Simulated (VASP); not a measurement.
# A VASP study of TlPd (LDA): structure first, properties next

What structure does TlPd take at this level, and what are its properties? The steps: relaxing cell and atoms (LDA), second relaxation, single point with fields (LDA), band structure (LDA), total and projected DOS (LDA), vibrations at Γ (LDA) and core levels (LDA). The cell is invented: it takes the structure of a Materials Project entry for LiTlPd2 (space group 139 there), with some of its atoms replaced by other elements, volume scaled by an estimate. It may not be a known or stable phase. Left out of this account: 1 further run (elastic: elastic constants of a metal on too coarse a mesh). The atoms of the start are displaced at random from the sites of a P4/mmm cell.

Main program and level: VASP 6.6.1; LDA; plane waves and PAW (Tl_d, Pd); invented cell.

### Step 1. Starting point

Before any relaxation, the start is as follows. The structure is orthorhombic, space group Amm2 (No. 38). That holds within 0.01 Å; VASP, at its tighter tolerance, finds 1 operation. Conventional cell: a = 3.909 Å, b = 4.320 Å, c = 4.320 Å, α = 90.00°, β = 90.00°, γ = 90.00°. Nearest to Tl lie 8 Pd at 2.91 to 2.92 Å and 4 Tl at 3.05 Å. Pd has 8 Tl at 2.91 to 2.92 Å and 4 Pd at 3.05 Å nearest. It derives from LiTlPd2. it takes the structure of a Materials Project entry for LiTlPd2 (space group 139 there), with some of its atoms replaced by other elements, volume scaled by an estimate. Farther neighbours are not listed. That group holds within 0.01 Å; judged at 0.001 Å it is Pm (No. 6).

### Step 2. Relaxing cell and atoms (LDA)

Properties are meant for the cell that this level of theory prefers, so cell and atoms are relaxed first (ISIF = 3) until forces and stress are small; EDIFFG sets the threshold. LDA, the lowest rung, knows the local density alone.

Input file INCAR:

```
SYSTEM = TlPd
PREC = Accurate
ENCUT = 400
EDIFF = 1E-06
NELM = 100
ISMEAR = 1
SIGMA = 0.2
LREAL = .FALSE.
ALGO = Normal
GGA = CA
NBANDS = 17
LORBIT = 11
LWAVE = .FALSE.
LCHARG = .FALSE.
IBRION = 2
NSW = 60
ISIF = 3
EDIFFG = -0.01
```

Input file POSCAR:

```
TlPd
1.0
    3.0544490000      0.0000000000      0.0000000000
    0.0000000000      3.0544490000      0.0000000000
    0.0000000000      0.0000000000      3.9088500000
Tl Pd
1 1
Direct
   -0.0034040000      0.0000790000      0.0023240000
    0.4976290000      0.4978030000      0.5022550000
```

Input file KPOINTS:

```
Automatic mesh
0
Gamma
6 6 5
0 0 0
```

Potentials, in the order of the species: Tl_d and Pd (LDA family, release 64).

Started as:

```
mpirun -np 1 vasp_std
```

The program printed:

```text
[banner, memory and clock lines left out]
running    1 mpi-ranks, on    1 nodes
 distrk:  each k-point on    1 cores,    1 groups
 distr:  one band on    1 cores,    1 groups

 POSCAR found type information on POSCAR TlPd
 POSCAR found :  2 types and       2 ions
 LDA part: xc-table for (Slater(with rela. corr.)+CA(PZ))
 , standard interpolation
 POSCAR, INCAR and KPOINTS ok, starting setup
 FFT: planning ... GRIDC
 FFT: planning ... GRID_SOFT
 FFT: planning ... GRID
 WAVECAR not read
 entering main loop
       N       E                     dE             d eps       ncg     rms          rms(c)
DAV:   1     0.997497474548E+02    0.99750E+02   -0.10443E+04  3352   0.103E+03
DAV:   2    -0.839380727906E+01   -0.10814E+03   -0.10505E+03  3348   0.256E+02
DAV:   3    -0.990482664034E+01   -0.15110E+01   -0.15081E+01  3792   0.317E+01
DAV:   4    -0.991198786513E+01   -0.71612E-02   -0.71580E-02  3640   0.219E+00
DAV:   5    -0.991208089785E+01   -0.93033E-04   -0.93031E-04  3727   0.255E-01    0.898E+00
DAV:   6    -0.972310464311E+01    0.18898E+00   -0.27416E-01  3492   0.525E+00    0.569E+00
DAV:   7    -0.968745462939E+01    0.35650E-01   -0.98515E-02  3422   0.305E+00    0.158E+00
DAV:   8    -0.968468247769E+01    0.27722E-02   -0.13990E-02  3428   0.118E+00    0.255E-01
DAV:   9    -0.968407689505E+01    0.60558E-03   -0.28333E-03  3349   0.442E-01    0.485E-02
DAV:  10    -0.968407105356E+01    0.58415E-05   -0.48059E-05  3466   0.570E-02    0.342E-02
DAV:  11    -0.968406930129E+01    0.17523E-05   -0.28165E-06  3626   0.146E-02    0.412E-03
DAV:  12    -0.968406927223E+01    0.29061E-07   -0.12879E-07  1736   0.319E-03
   1 F= -.96840693E+01 E0= -.96846793E+01  d E =-.968407E+01
 curvature:   0.00 expect dE= 0.000E+00 dE for cont linesearch  0.000E+00
 trial: gam= 0.00000 g(F)=  0.207E-04 g(S)=  0.219E-01 ort = 0.000E+00 (trialstep = 0.100E+01)
 search vector abs. value=  0.219E-01
 bond charge predicted
       N       E                     dE             d eps       ncg     rms          rms(c)
DAV:   1    -0.994294727796E+01   -0.25888E+00   -0.55042E+00  3180   0.212E+01    0.310E+00
DAV:   2    -0.973439807427E+01    0.20855E+00   -0.87235E-01  3234   0.803E+00    0.115E+00
DAV:   3    -0.970149383206E+01    0.32904E-01   -0.93874E-02  3284   0.319E+00    0.755E-01
DAV:   4    -0.969448832156E+01    0.70055E-02   -0.13796E-02  3402   0.112E+00    0.450E-01
DAV:   5    -0.969372009530E+01    0.76823E-03   -0.19034E-03  3410   0.332E-01    0.350E-02
DAV:   6    -0.969370919101E+01    0.10904E-04   -0.17101E-04  3572   0.133E-01    0.301E-02
DAV:   7    -0.969370849907E+01    0.69194E-06   -0.11660E-05  3567   0.324E-02    0.224E-03
DAV:   8    -0.969370846358E+01    0.35496E-07   -0.34494E-07  1772   0.553E-03
   2 F= -.96937085E+01 E0= -.96935400E+01  d E =-.963919E-02
[... from here on, the cycles between the ionic steps are left out ...]
   3 F= -.96938523E+01 E0= -.96938013E+01  d E =-.978299E-02
   4 F= -.97046227E+01 E0= -.97034728E+01  d E =-.107705E-01
   5 F= -.97274415E+01 E0= -.97288608E+01  d E =-.335892E-01
   6 F= -.97275191E+01 E0= -.97287194E+01  d E =-.336668E-01
   7 F= -.97280170E+01 E0= -.97293694E+01  d E =-.341648E-01
   8 F= -.97284797E+01 E0= -.97292558E+01  d E =-.462615E-03
   9 F= -.97297176E+01 E0= -.97311337E+01  d E =-.170059E-02
 curvature:  -1.07 expect dE=-0.152E-02 dE for cont linesearch -0.167E-05
 trial: gam=-0.20158 g(F)=  0.613E-05 g(S)=  0.141E-02 ort = 0.226E-03 (trialstep = 0.781E+00)
 search vector abs. value=  0.266E-02
 bond charge predicted
       N       E                     dE             d eps       ncg     rms          rms(c)
DAV:   1    -0.974090090179E+01   -0.11184E-01   -0.32906E-01  3228   0.491E+00    0.610E-01
DAV:   2    -0.973230574336E+01    0.85952E-02   -0.30244E-02  3231   0.152E+00    0.255E-01
DAV:   3    -0.973076899831E+01    0.15367E-02   -0.33642E-03  3477   0.588E-01    0.169E-01
DAV:   4    -0.973029614079E+01    0.47286E-03   -0.70032E-04  3467   0.251E-01    0.854E-02
DAV:   5    -0.973025607568E+01    0.40065E-04   -0.96044E-05  3447   0.800E-02    0.994E-03
DAV:   6    -0.973025627560E+01   -0.19992E-06   -0.49173E-06  3541   0.216E-02
  10 F= -.97302563E+01 E0= -.97317132E+01  d E =-.538638E-03
 trial-energy change:   -0.000539  1 .order   -0.000492   -0.001072    0.000089
 step:   0.7322(harm=  0.7211)  dis= 0.00040  next Energy=    -9.730259 (dE=-0.541E-03)
 reached required accuracy - stopping structural energy minimisation
```

The job ended after 3 min (1 MPI rank of AMD EPYC 7R43, shared host; peak memory 0.12 GiB).

Lines that name or quote the potential files are left out of all logs, and their timing lines are given in words.

OUTCAR, selected parts (step 2):

```text
ion  position               nearest neighbor table
   1  0.997  0.000  0.002-   2 2.91   2 2.91   2 2.91   2 2.91   2 2.91   2 2.92   2 2.92   2 2.92

  LATTYP: Found a simple tetragonal cell.
 ALAT       =     3.0544490000
 C/A-ratio  =     1.2797234460

 Subroutine GETGRP returns: Found  1 space group operations
 (whereof  1 operations were pure point group operations)

The static configuration has the point symmetry C_1 .

 Found     92 irreducible k-points:

   k-points           NKPTS =     92   k-points in BZ     NKDIM =     92   number of bands    NBANDS=     17

   dimension x,y,z NGX =    20 NGY =   20 NGZ =   28
   dimension x,y,z NGXF=    40 NGYF=   40 NGZF=   56

   ENCUT  =  400.0 eV  29.40 Ry    5.42 a.u.   4.98  4.98  6.37*2*pi/ulx,y,z

   NELECT =      23.0000    total number of electrons

 k-points in reciprocal lattice and weights: Automatic mesh
   0.00000000  0.00000000  0.00000000       0.006
   0.16666667  0.00000000  0.00000000       0.011
   0.00000000  0.16666667  0.00000000       0.011
   0.33333333  0.00000000  0.00000000       0.011
   0.00000000  0.33333333  0.00000000       0.011
   0.50000000  0.00000000  0.00000000       0.006
   0.00000000  0.50000000  0.00000000       0.006
   0.16666667  0.16666667  0.00000000       0.011
  -0.16666667  0.16666667  0.00000000       0.011
[...]
0.33333333  0.50000000  0.40000000       0.011
   0.50000000  0.50000000  0.40000000       0.011

 average (electrostatic) potential at core
       1 -79.8010       2 -70.6739

 E-fermi :   9.9643

 k-point     1 :       0.0000    0.0000    0.0000
  band No.  band energies     occupation
    ...
      7       6.3718      2.00000
      8       6.5989      2.00000
      9       7.9158      2.00000
     10       7.9159      2.00000
     11       8.1321      2.00000
     12      12.0629     -0.00000
     13      15.4451      0.00000
     14      15.4458      0.00000
     15      16.9876      0.00000
     16      22.0385      0.00000
    ...

 k-point     2 :       0.1667    0.0000    0.0000
  band No.  band energies     occupation
    ...
      7       6.4189      2.00000
      8       6.6512      2.00000
      9       7.3798      2.00000
     10       7.8329      2.00000
     11       7.8648      2.00000
     12      12.6046     -0.00000
     13      13.2268     -0.00000
     14      16.3832      0.00000
     15      17.7899      0.00000
     16      22.4615      0.00000
    ...

 k-point     3 :       0.0000    0.1667    0.0000
  band No.  band energies     occupation
    ...
      7       6.4189      2.00000
      8       6.6512      2.00000
      9       7.3799      2.00000
     10       7.8328      2.00000
     11       7.8647      2.00000
     12      12.6050     -0.00000
     13      13.2269     -0.00000
     14      16.3827      0.00000
     15      17.7898      0.00000
     16      22.4610      0.00000
    ...

  Total        0.0157408      0.0160444      0.0104955      0.0002659     -0.0000313     -0.0000200
  in kB        0.7037561      0.7173310      0.4692440      0.0118882     -0.0013986     -0.0008935
  external PRESSURE =       0.6301104 kB  Pullay stress =       0.0000000 kB

  energy-cutoff  :      400.00
  volume of cell :       35.84
      direct lattice vectors                 reciprocal lattice vectors
     3.158106362 -0.000086485  0.000000444     0.316645447  0.000008672 -0.000000088
    -0.000086488  3.158042741  0.000005878     0.000008671  0.316651826 -0.000000732
     0.000001000  0.000008311  3.593099194    -0.000000039 -0.000000518  0.278311270

 POSITION                                       TOTAL-FORCE (eV/Angst)
 -----------------------------------------------------------------------------------
      3.14928      3.15385      0.00813        -0.002228      0.004612      0.001017
      1.56952      1.57640      1.80488         0.002228     -0.004612     -0.001017
 -----------------------------------------------------------------------------------
    total drift:                                0.000112      0.000044     -0.000047

  FREE ENERGIE OF THE ION-ELECTRON SYSTEM (eV)
  ---------------------------------------------------
  free  energy   TOTEN  =        -9.7302562756 eV

  energy  without entropy=       -9.7346270772  energy(sigma->0) =       -9.73171321

 reached required accuracy - stopping structural energy minimisation

 total charge
# of ion       s       p       d       tot
------------------------------------------
    1        1.023   0.641   9.681  11.344
    2        0.398   0.373   8.683   9.453
--------------------------------------------------
tot          1.421   1.014  18.363  20.797

[... 3 further parts left out ...]
```

This run has no spin polarisation. Its electron count is odd, so without a moment it is a metal by construction. The k-mesh is coarse for a metal.

Relaxation path:

```tsv
step	energy less that of the first step (eV)	largest force (eV/Å)	pressure (GPa)	volume (Å³)
1	0.0000	0.0147	-1.66	36.47
2	-0.0096	0.0154	1.73	35.48
3	-0.0098	0.0154	1.35	35.58
4	-0.0206	0.0105	0.55	35.80
5	-0.0434	0.0074	-1.74	36.35
6	-0.0434	0.0029	-1.22	36.23
7	-0.0439	0.0047	-1.45	36.28
8	-0.0444	0.0115	0.29	35.76
9	-0.0456	0.0080	-0.59	36.01
10	-0.0462	0.0052	0.06	35.84
```

```tsv
cell as run	before	after	change
a (Å)	3.054	3.158	+3.4 %
b (Å)	3.054	3.158	+3.4 %
c (Å)	3.909	3.593	-8.1 %
volume (Å³/atom)	18.23	17.92	-1.7 %
```

Final coordinates:

```xyz
2
Lattice="3.1581 -0.0001 0.0000 -0.0001 3.1580 0.0000 0.0000 0.0000 3.5931" Properties=species:S:1:pos:R:3 pbc="T T T"
Tl   -0.0087   -0.0041    0.0081
Pd    1.5695    1.5764    1.8049
```

This step gave:

- electrons: 23
- bands: 17
- irreducible k-points: 92
- symmetry operations: 1
- free energy (TOTEN): -9.730 eV
- energy at zero smearing: -9.732 eV
- Fermi energy: 9.964 eV
- pressure: 0.06301 GPa
- metallic: yes
- SCF cycles over all ionic steps: 72

It ends with a largest force of 0.005 eV/Å and a pressure of 0.06 GPa.

### Step 3. Second relaxation

A relaxation keeps the plane waves of the cell it began with, so it is repeated from the new cell, on a basis made for it.

INCAR is that of step 2.

Input file POSCAR:

```
TlPd
1.0
    3.1580745500      0.0000000000      0.0000000000
    0.0000000000      3.1580745500      0.0000000000
    0.0000000000      0.0000000000      3.5930991900
Tl Pd
1 1
Direct
    0.5000000000      0.5000000000      0.0000000000
    0.0000000000      0.0000000000      0.5000000000
```

KPOINTS is that of step 2.

The cell reached was symmetrised within 0.01 Å before this step, which raises the operations from 1 to 16, which the run then keeps.

Started as:

```
mpirun -np 1 vasp_std
```

The program printed:

```text
[... set-up lines as in an earlier step ...]
 entering main loop
       N       E                     dE             d eps       ncg     rms          rms(c)
DAV:   1     0.101712500490E+03    0.10171E+03   -0.10751E+04  1036   0.106E+03
DAV:   2    -0.835590722435E+01   -0.11007E+03   -0.10723E+03  1114   0.259E+02
DAV:   3    -0.995131493246E+01   -0.15954E+01   -0.15909E+01  1251   0.326E+01
DAV:   4    -0.995912385965E+01   -0.78089E-02   -0.78083E-02  1227   0.231E+00
DAV:   5    -0.995922379187E+01   -0.99932E-04   -0.99931E-04  1221   0.256E-01    0.953E+00
DAV:   6    -0.977292374988E+01    0.18630E+00   -0.27496E-01  1094   0.530E+00    0.597E+00
DAV:   7    -0.973606577076E+01    0.36858E-01   -0.91102E-02  1101   0.309E+00    0.175E+00
DAV:   8    -0.973320721742E+01    0.28586E-02   -0.14843E-02  1129   0.123E+00    0.227E-01
DAV:   9    -0.973240955433E+01    0.79766E-03   -0.36148E-03  1101   0.537E-01    0.431E-02
DAV:  10    -0.973240751716E+01    0.20372E-05   -0.37490E-05  1196   0.541E-02    0.278E-02
DAV:  11    -0.973240605609E+01    0.14611E-05   -0.22435E-06  1003   0.140E-02    0.250E-03
DAV:  12    -0.973240604674E+01    0.93582E-08   -0.13425E-07   547   0.336E-03
   1 F= -.97324060E+01 E0= -.97338636E+01  d E =-.973241E+01
 curvature:   0.00 expect dE= 0.000E+00 dE for cont linesearch  0.000E+00
 trial: gam= 0.00000 g(F)=  0.000E+00 g(S)=  0.138E-03 ort = 0.000E+00 (trialstep = 0.100E+01)
 search vector abs. value=  0.138E-03
 bond charge predicted
       N       E                     dE             d eps       ncg     rms          rms(c)
DAV:   1    -0.973356929850E+01   -0.11632E-02   -0.29441E-02  1069   0.151E+00    0.196E-01
DAV:   2    -0.973267500795E+01    0.89429E-03   -0.33350E-03  1053   0.504E-01    0.797E-02
DAV:   3    -0.973252816685E+01    0.14684E-03   -0.34859E-04  1139   0.189E-01    0.537E-02
DAV:   4    -0.973248692036E+01    0.41246E-04   -0.65053E-05  1154   0.771E-02    0.290E-02
DAV:   5    -0.973248289367E+01    0.40267E-05   -0.90592E-06  1129   0.243E-02    0.298E-03
DAV:   6    -0.973248290564E+01   -0.11964E-07   -0.46795E-07   548   0.686E-03
   2 F= -.97324829E+01 E0= -.97339431E+01  d E =-.768589E-04
[...]
3 F= -.97324840E+01 E0= -.97339439E+01  d E =-.779119E-04
[...]
4 F= -.97325345E+01 E0= -.97339943E+01  d E =-.505003E-04
 trial-energy change:   -0.000051  1 .order   -0.000056   -0.000079   -0.000034
 step:   1.0973(harm=  1.0973)  dis= 0.00000  next Energy=    -9.732553 (dE=-0.693E-04)
 bond charge predicted
       N       E                     dE             d eps       ncg     rms          rms(c)
DAV:   1    -0.973274609455E+01   -0.21086E-03   -0.90685E-03  1054   0.753E-01    0.781E-02
DAV:   2    -0.973259671361E+01    0.14938E-03   -0.31280E-04  1120   0.159E-01    0.379E-02
DAV:   3    -0.973255825163E+01    0.38462E-04   -0.52437E-05  1115   0.731E-02    0.232E-02
DAV:   4    -0.973254670300E+01    0.11549E-04   -0.18177E-05  1133   0.382E-02    0.864E-03
DAV:   5    -0.973254624673E+01    0.45627E-06   -0.15021E-06   697   0.109E-02
   5 F= -.97325462E+01 E0= -.97340000E+01  d E =-.622881E-04
 curvature:  -0.98 expect dE=-0.501E-06 dE for cont linesearch -0.184E-06
 trial: gam=-0.05926 g(F)=  0.361E-61 g(S)=  0.511E-06 ort = 0.650E-05 (trialstep = 0.718E+00)
 search vector abs. value=  0.533E-06
 reached required accuracy - stopping structural energy minimisation
```

The job ended after 32 s (1 MPI rank; peak memory 0.1 GiB).

From OUTCAR (step 3):

```text
  LATTYP: Found a simple tetragonal cell.
 ALAT       =     3.1580745500
 C/A-ratio  =     1.1377499591

 Subroutine GETGRP returns: Found 16 space group operations
 (whereof 16 operations were pure point group operations)

The static configuration has the point symmetry D_4h.

 Found     30 irreducible k-points:

   k-points           NKPTS =     30   k-points in BZ     NKDIM =     30   number of bands    NBANDS=     17

   dimension x,y,z NGX =    24 NGY =   24 NGZ =   24
   dimension x,y,z NGXF=    48 NGYF=   48 NGZF=   48

   ENCUT  =  400.0 eV  29.40 Ry    5.42 a.u.   5.15  5.15  5.86*2*pi/ulx,y,z

   NELECT =      23.0000    total number of electrons

 E-fermi :   9.9480

 k-point     1 :       0.0000    0.0000    0.0000
  band No.  band energies     occupation
    ...
      7       6.3671      2.00000
      8       6.5908      2.00000
      9       7.9031      2.00000
     10       7.9031      2.00000
     11       8.1084      2.00000
     12      12.1304     -0.00000
     13      15.3827      0.00000
     14      15.3827      0.00000
     15      17.0329      0.00000
     16      21.9886      0.00000
    ...

 k-point     2 :       0.1667    0.0000    0.0000
  band No.  band energies     occupation
    ...
      7       6.4123      2.00000
      8       6.6398      2.00000
      9       7.3775      2.00000
     10       7.8097      2.00000
     11       7.8518      2.00000
     12      12.5589     -0.00000
     13      13.2829     -0.00000
     14      16.3190      0.00000
     15      17.8451      0.00000
     16      22.4024      0.00000
    ...

  Total       -0.0017355     -0.0017355     -0.0038926      0.0000000      0.0000000      0.0000000
  in kB       -0.0775365     -0.0775365     -0.1739058      0.0000000      0.0000000      0.0000000
  external PRESSURE =      -0.1096596 kB  Pullay stress =       0.0000000 kB

  energy-cutoff  :      400.00
  volume of cell :       35.86
      direct lattice vectors                 reciprocal lattice vectors
     3.164273810  0.000000000 -0.000000000     0.316028277  0.000000000  0.000000000
     0.000000000  3.164273810  0.000000000     0.000000000  0.316028277  0.000000000
     0.000000000 -0.000000000  3.581671342     0.000000000 -0.000000000  0.279199263

 POSITION                                       TOTAL-FORCE (eV/Angst)
 -----------------------------------------------------------------------------------
      1.58214      1.58214      0.00000         0.000000      0.000000      0.000000
      0.00000     -0.00000      1.79084         0.000000     -0.000000      0.000000
 -----------------------------------------------------------------------------------
    total drift:                                0.000000     -0.000000     -0.000000

  FREE ENERGIE OF THE ION-ELECTRON SYSTEM (eV)
  ---------------------------------------------------
  free  energy   TOTEN  =        -9.7325462467 eV

  energy  without entropy=       -9.7369074214  energy(sigma->0) =       -9.73399997

 total charge
# of ion       s       p       d       tot
------------------------------------------
    1        1.023   0.640   9.680  11.343
    2        0.398   0.372   8.683   9.453
--------------------------------------------------
tot          1.420   1.012  18.363  20.796

[... 1 part as in an earlier step ...]

[... 7 further parts left out ...]
```

The run keeps the 16 symmetry operations of its start, so it cannot find a distortion of lower symmetry.

The steps of the relaxation:

```tsv
step	energy less that of the first step (eV)	largest force (eV/Å)	pressure (GPa)	volume (Å³)
1	0.0000	0.0000	0.10	35.84
2	-0.0001	0.0000	-0.11	35.90
3	-0.0001	0.0000	-0.15	35.90
4	-0.0001	0.0000	-0.07	35.88
5	-0.0001	0.0000	-0.01	35.86
```

```tsv
conventional cell, symmetrised	before	after	change
a (Å)	3.158	3.164	+0.2 %
b (Å)	3.158	3.164	+0.2 %
c (Å)	3.593	3.582	-0.3 %
volume (Å³/atom)	17.92	17.93	+0.1 %
```

Final coordinates:

```xyz
2
Lattice="3.1643 0.0000 0.0000 0.0000 3.1643 0.0000 0.0000 0.0000 3.5817" Properties=species:S:1:pos:R:3 pbc="T T T"
Tl    1.5821    1.5821    0.0000
Pd    0.0000    0.0000    1.7908
```

Numbers from this step:

```
irreducible k-points            : 30
symmetry operations             : 16
free energy (TOTEN)             : -9.733 eV
energy at zero smearing         : -9.734 eV
Fermi energy                    : 9.948 eV
pressure                        : -0.01097 GPa
SCF cycles over all ionic steps : 32
```

It ends with forces that vanish by symmetry and a pressure of -0.01 GPa. The volume moved by only 0.07 %, so the volume is settled.

(Part 1 of 3 ends here.)

[Lines on the potential files, build, host, timing and source positions are cut from VASP's logs without a mark.]

[Logs are printed without paths, hosts, clocks, repeated set-up lines and the standing remarks that a program may print on its own settings, such as how far it seeks lower states.]

[Hosts, paths, dates, database ids (printed as entryN), source tags and the programs' standing remarks are cut or masked in the printed files.]

[A measured line is paired with the nearest computed mode of its activity, which favours agreement.]

[In band tables of VASP the shares of atoms and orbitals are scaled to a sum of 1 inside the atoms' spheres.]
